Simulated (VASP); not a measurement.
# NbCr3 (Fm-3m) in VASP: single point with PBEsol

Aim: the single point of NbCr3 with PBEsol.

All numbers are computed with VASP 6.6.1; they aren't measurements. Logs are shortened: lines on timing, memory, paths and dates and some standing lists are left out, and cuts for length are marked.

### Step 1. The structure

Symmetry: Fm-3m, No. 225, cubic system. Conventional cell: a = 5.964 Å, b = 5.964 Å, c = 5.964 Å, α = 90.00°, β = 90.00°, γ = 90.00°. Nb (site symmetry m-3m) has 8 Cr at 2.58 Å as nearest neighbours. Cr (site symmetry -43m) is surrounded by 4 Cr at 2.58 Å and 4 Nb at 2.58 Å. Around Cr (site symmetry m-3m) lie 8 Cr at 2.58 Å.

The cell comes from a database or a generator and needn't be the stable form of this composition.

### Step 2. Single point, PBEsol, collinear spin, typed start

INCAR

```
PREC = Accurate ; ENCUT = 520
EDIFF = 1E-7 ; ISMEAR = -1
SIGMA = 0.05 ; LREAL = F
LASPH = T ; NELM = 150
ALGO = Normal ; ISIF = 2
LWAVE = F ; LCHARG = T
ISPIN = 2 ; MAGMOM = 0 3 3 3
LORBIT = 11 ; LMAXMIX = 4
GGA = PS ; LELF = T
LVHAR = T ; NBANDS = 36
```

KPOINTS

```
Automatic mesh
0
Gamma
  7 7 7
```

POSCAR

```
NbCr3
1.0
    4.2173930000      0.0000000000      0.0000000000
    2.1086965000      3.6523694757      0.0000000000
    2.1086965000      1.2174564919      3.4434869649
Nb Cr
1 3
Direct
    0.0000000000      0.0000000000      0.0000000000
    0.7500000000      0.7500000000      0.7500000000
    0.2500000000      0.2500000000      0.2500000000
    0.5000000000      0.5000000000      0.5000000000
```

Potentials or basis: VASP PAW PBE potentials, release 64 (Nb_sv, Cr_pv).

Run with:

```bash
> cat potpaw_PBE.64/Nb_sv/POTCAR potpaw_PBE.64/Cr_pv/POTCAR > POTCAR
> mpirun -np 1 vasp_std > vasp.out
```

OUTCAR:

```text
PREC = Accurate
   ENCUT = 520
   EDIFF = 1E-7
   ISMEAR = -1
   LREAL = F
   LASPH = T
   NELM = 150
   ISIF = 2
   ISPIN = 2
   LORBIT = 11
   GGA = PS

 ion  position               nearest neighbor table
   1  0.000  0.000  0.000-   2 2.58   3 2.58   3 2.58   2 2.58   2 2.58   3 2.58   3 2.58   2 2.58
                             4 2.98   4 2.98   4 2.98   4 2.98   4 2.98   4 2.98
   2  0.750  0.750  0.750-   4 2.58   1 2.58   1 2.58   4 2.58   4 2.58   1 2.58   4 2.58   1 2.58
                             3 2.98   3 2.98   3 2.98   3 2.98   3 2.98   3 2.98
   3  0.250  0.250  0.250-   1 2.58   4 2.58   4 2.58   1 2.58   1 2.58   4 2.58   4 2.58   1 2.58
                             2 2.98   2 2.98   2 2.98   2 2.98   2 2.98   2 2.98
   4  0.500  0.500  0.500-   3 2.58   2 2.58   2 2.58   3 2.58   3 2.58   2 2.58   3 2.58   2 2.58
                             1 2.98   1 2.98   1 2.98   1 2.98   1 2.98   1 2.98

  LATTYP: Found a face centered cubic cell.
 ALAT       =     5.9642943784

  Lattice vectors:

 A1 = (   4.2173930000,   0.0000000000,   0.0000000000)
 A2 = (   2.1086965000,   3.6523694757,   0.0000000000)
 A3 = (   2.1086965000,   1.2174564919,   3.4434869649)

Analysis of symmetry for initial positions (statically):
=====================================================================
 Subroutine PRICEL returns:
 Original cell was already a primitive cell.

 Routine SETGRP: Setting up the symmetry group for a
 face centered cubic supercell.

 Subroutine GETGRP returns: Found 48 space group operations
 (whereof 48 operations were pure point group operations)
 out of a pool of 48 trial point group operations.

The static configuration has the point symmetry O_h .

Analysis of symmetry for dynamics (positions and initial velocities):
=====================================================================
 Subroutine PRICEL returns:
 Original cell was already a primitive cell.

 Routine SETGRP: Setting up the symmetry group for a
 face centered cubic supercell.

 Subroutine GETGRP returns: Found 48 space group operations
 (whereof 48 operations were pure point group operations)
 out of a pool of 48 trial point group operations.

The dynamic configuration has the point symmetry O_h .

Analysis of structural, dynamic, and magnetic symmetry:
=====================================================================
 Subroutine PRICEL returns:
 Original cell was already a primitive cell.

 Routine SETGRP: Setting up the symmetry group for a
 face centered cubic supercell.

 Subroutine GETGRP returns: Found 48 space group operations
 (whereof 48 operations were pure point group operations)
 out of a pool of 48 trial point group operations.

The overall configuration has the point symmetry O_h .

 Subroutine INISYM returns: Found 48 space group operations
 (whereof 48 operations are pure point group operations),
 and found     1 'primitive' translations

----------------------------------------------------------------------------------------

                                     Primitive cell

  volume of cell :      53.0417

  direct lattice vectors                    reciprocal lattice vectors
     4.217393000  0.000000000  0.000000000     0.237113307 -0.136897431 -0.096801102
     2.108696500  3.652369476  0.000000000     0.000000000  0.273794863 -0.096801102
     2.108696500  1.217456492  3.443486965     0.000000000  0.000000000  0.290403306

  length of vectors
     4.217393000  4.217393000  4.217393000     0.290403306  0.290403306  0.290403306

  position of ions in fractional coordinates (direct lattice)
     0.000000000  0.000000000  0.000000000
     0.750000000  0.750000000  0.750000000
     0.250000000  0.250000000  0.250000000
     0.500000000  0.500000000  0.500000000

  ion indices of the primitive-cell ions
   primitive index   ion index
                 1           1
                 2           2
                 3           3
                 4           4

----------------------------------------------------------------------------------------

 KPOINTS: Automatic mesh

Automatic generation of k-mesh.
 Grid dimensions read from file:
 generate k-points for:    7    7    7

 Generating k-lattice:

  Cartesian coordinates                     Fractional coordinates (reciprocal lattice)
     0.033873330 -0.019556776 -0.013828729     0.142857143  0.000000000  0.000000000
     0.000000000  0.039113552 -0.013828729     0.000000000  0.142857143  0.000000000
     0.000000000  0.000000000  0.041486187     0.000000000  0.000000000  0.142857143

  Length of vectors
     0.041486187  0.041486187  0.041486187

  Shift w.r.t. Gamma in fractional coordinates (k-lattice)
     0.000000000  0.000000000  0.000000000

 Subroutine IBZKPT returns following result:
 ===========================================

 Found     20 irreducible k-points:

 Following reciprocal coordinates:
            Coordinates               Weight
  0.000000  0.000000  0.000000      1.000000
  0.142857  0.000000  0.000000      8.000000
  0.285714  0.000000  0.000000      8.000000
  0.428571 -0.000000  0.000000      8.000000
  0.142857  0.142857 -0.000000      6.000000
  0.285714  0.142857  0.000000     24.000000
[... 12 lines left out ...]
 -0.428571  0.428571  0.142857     24.000000
 -0.285714  0.428571  0.142857     24.000000
   k-points           NKPTS =     20   k-points in BZ     NKDIM =     20   number of bands    NBANDS=     36
   number of dos      NEDOS =    301   number of ions     NIONS =      4
   total plane-waves  NPLWV =  32768
   dimension x,y,z NGX =    32 NGY =   32 NGZ =   32
   dimension x,y,z NGXF=    64 NGYF=   64 NGZF=   64
   ions per type =               1   3
   NGX,Y,Z   is equivalent  to a cutoff of  12.61, 12.61, 12.61 a.u.
   NGXF,Y,Z  is equivalent  to a cutoff of  25.23, 25.23, 25.23 a.u.
 SYSTEM =  unknown system
   PREC   = accura    normal or accurate (medium, high low for compatibility)
   ISTART =      0    job   : 0-new  1-cont  2-samecut
   ICHARG =      2    charge: 1-file 2-atom 10-const
   ISPIN  =      2    spin polarized calculation?
   LNONCOLLINEAR =      F non collinear calculations
   LSORBIT =      F    spin-orbit coupling
   LASPH  =      T    aspherical Exc in radial PAW
   ENCUT  =  520.0 eV  38.22 Ry    6.18 a.u.   7.84  7.84  7.84*2*pi/ulx,y,z
   NELM   =    150;   NELMIN=  2; NELMDL= -5     # of ELM steps
   EDIFF  = 0.1E-06   stopping-criterion for ELM
   LREAL  =      F    real-space projection
   EDIFFG = 0.1E-05   stopping-criterion for IOM
   NSW    =      0    number of steps for IOM
   IBRION =     -1    ionic relax: 0-MD 1-quasi-New 2-CG
   NFREE  =      0    steps in history (QN), initial steepest desc. (CG)
   ISIF   =      2    stress and relaxation
   ISYM   =      2    0-nonsym 1-usesym 2-fastsym
   POTIM  = 0.5000    time-step for ionic-motion
   TEBEG  =    0.0;   TEEND  =   0.0 temperature during run
   PSTRESS=    0.0 pullay stress
   NELECT =      49.0000    total number of electrons
   NUPDOWN=      -1.0000    fix difference up-down
   EMIN   =  10.00;   EMAX   =-10.00  energy-range for DOS
   EFERMI =   0.00;   METHOD = LEGACY
   ISMEAR =    -1;   SIGMA  =   0.05  broadening in eV -4-tet -1-fermi 0-gaus
   EFERMI_NEDOS =   21; number of points for ismear=-14 and -15
   IALGO  =     38    algorithm
   IMIX   =      4    mixing-type and parameters
     AMIX     =   0.40;   BMIX     =  1.00
     AMIX_MAG =   1.60;   BMIX_MAG =  1.00
  volume/ion in A,a.u.               =      13.26        89.49
  Fermi-wavevector in a.u.,A,eV,Ry     =   1.594414  3.013006 34.588135  2.542156
  Thomas-Fermi vector in A             =   2.692492
   LORBIT       =     11    0 simple, 1 ext, 2 COOP (PROOUT), +10 PAW based schemes
   GGA     = PS    functional components
   LHFCALC =     F    Hartree Fock is set to
   AEXX    =    0.0000 exact exchange contribution
   IVDW    =     0    specifies the selected vdW correction
   LEPSILON=     F    determine dielectric tensor
   LRPA    =     F    only Hartree local field effects (RPA)
 spin polarized calculation
  energy-cutoff  :      520.00
  volume of cell :       53.04
 maximum number of plane-waves:      1442
   NGX = 15   NGY = 15   NGZ = 15

 number of electron      48.9999977 magnetization       0.0001855

 number of electron      48.9999977 magnetization      -0.0001187

 Free energy of the ion-electron system (eV)
  ---------------------------------------------------
  ext. energy  EPLUGINS =         0.00000000
  ---------------------------------------------------
  free energy    TOTEN  =       -41.29173339 eV

  energy without entropy =      -41.26615500  energy(sigma->0) =      -41.27894420

 E-fermi :  10.7037     XC(G=0): -13.3860

 val. band max:       10.7018006999   @ k =   0.4286   0.2857  -0.0000
 cond. band min:      10.7069632081   @ k =  -0.4286   0.4286   0.1429
 fundamental gap:      0.0051625082
 Fermi energy:        10.7037223414

 spin component 1

 k-point     1 :       0.0000    0.0000    0.0000
  band No.  band energies     occupation
      1     -43.4781      1.00000
      2     -32.1920      1.00000
      3     -32.1920      1.00000
      4     -32.1920      1.00000
      5     -31.9946      1.00000
      6     -31.9946      1.00000
[... 769 lines left out ...]
     35      14.4847      0.00000
     36      14.9523      0.00000
 Fermi energy:        10.7037223414

 spin component 2

 k-point     1 :       0.0000    0.0000    0.0000
  band No.  band energies     occupation
      1     -43.4781      1.00000
      2     -32.1918      1.00000
      3     -32.1918      1.00000
      4     -32.1918      1.00000
      5     -31.9949      1.00000
      6     -31.9949      1.00000
[... 769 lines left out ...]
     35      14.4846      0.00000
     36      14.9524      0.00000

------------------------ aborting loop because EDIFF is reached ----------------------------------------

  FORCE on cell =-STRESS in cart. coord.  units (eV):
  Direction    XX          YY          ZZ          XY          YZ          ZX
  --------------------------------------------------------------------------------------
  -------------------------------------------------------------------------------------
  Total       -3.2202167     -3.2202167     -3.2202167      0.0000000      0.0000000      0.0000000
  in kB      -97.2698980    -97.2698980    -97.2698980      0.0000000      0.0000000      0.0000000
  external PRESSURE =     -97.2698980 kB  Pullay stress =       0.0000000 kB

 VOLUME and BASIS-vectors are now :
 -----------------------------------------------------------------------------
  energy-cutoff  :      520.00
  volume of cell :       53.04
      direct lattice vectors                 reciprocal lattice vectors
     4.217393000  0.000000000  0.000000000     0.237113307 -0.136897431 -0.096801102
     2.108696500  3.652369476  0.000000000     0.000000000  0.273794863 -0.096801102
     2.108696500  1.217456492  3.443486965     0.000000000  0.000000000  0.290403306

 POSITION                                       TOTAL-FORCE (eV/Angst)
 -----------------------------------------------------------------------------------
      0.00000      0.00000      0.00000        -0.000000     -0.000000     -0.000000
      6.32609      3.65237      2.58262        -0.000000      0.000000     -0.000000
      2.10870      1.21746      0.86087         0.000000     -0.000000      0.000000
      4.21739      2.43491      1.72174        -0.000000     -0.000000     -0.000000
 -----------------------------------------------------------------------------------
    total drift:                                0.000000      0.000000     -0.000000

  FREE ENERGIE OF THE ION-ELECTRON SYSTEM (eV)
  ---------------------------------------------------
  free  energy   TOTEN  =       -41.2917333865 eV

  energy  without entropy=      -41.2661550036  energy(sigma->0) =      -41.27894420

 total charge

# of ion       s       p       d       tot
------------------------------------------
    1        2.246   6.033   2.555  10.834
    2        0.411   6.343   4.226  10.980
    3        0.411   6.343   4.226  10.980
    4        0.402   6.369   4.098  10.870
--------------------------------------------------
tot          3.471  25.089  15.105  43.665

 magnetization (x)

# of ion       s       p       d       tot
------------------------------------------
    1       -0.000  -0.000   0.000   0.000
    2       -0.000  -0.000  -0.000  -0.000
    3       -0.000  -0.000  -0.000  -0.000
    4        0.000   0.000   0.000   0.000
--------------------------------------------------
tot         -0.000  -0.000  -0.000  -0.000
```

Wall time 2.4 min (1 thread of Intel Xeon Platinum 8259CL at 2.50GHz (Skylake/Cascade Lake), shared host); peak memory 0.23 GiB.

Results:

- Free energy: -41.2917 eV
- Pressure: -9.7 GPa
- Band gap on the k mesh: none (metal or under the smearing width)
- Net moment: 0.00 μB per cell
- Valence electrons inside the program's atomic spheres: Nb 10.83; Cr 10.98, 10.87

Caveat: the starting moments collapsed, and a magnetic state may lie lower; the PAW data sets were made with another functional, which shifts forces and pressure a little.
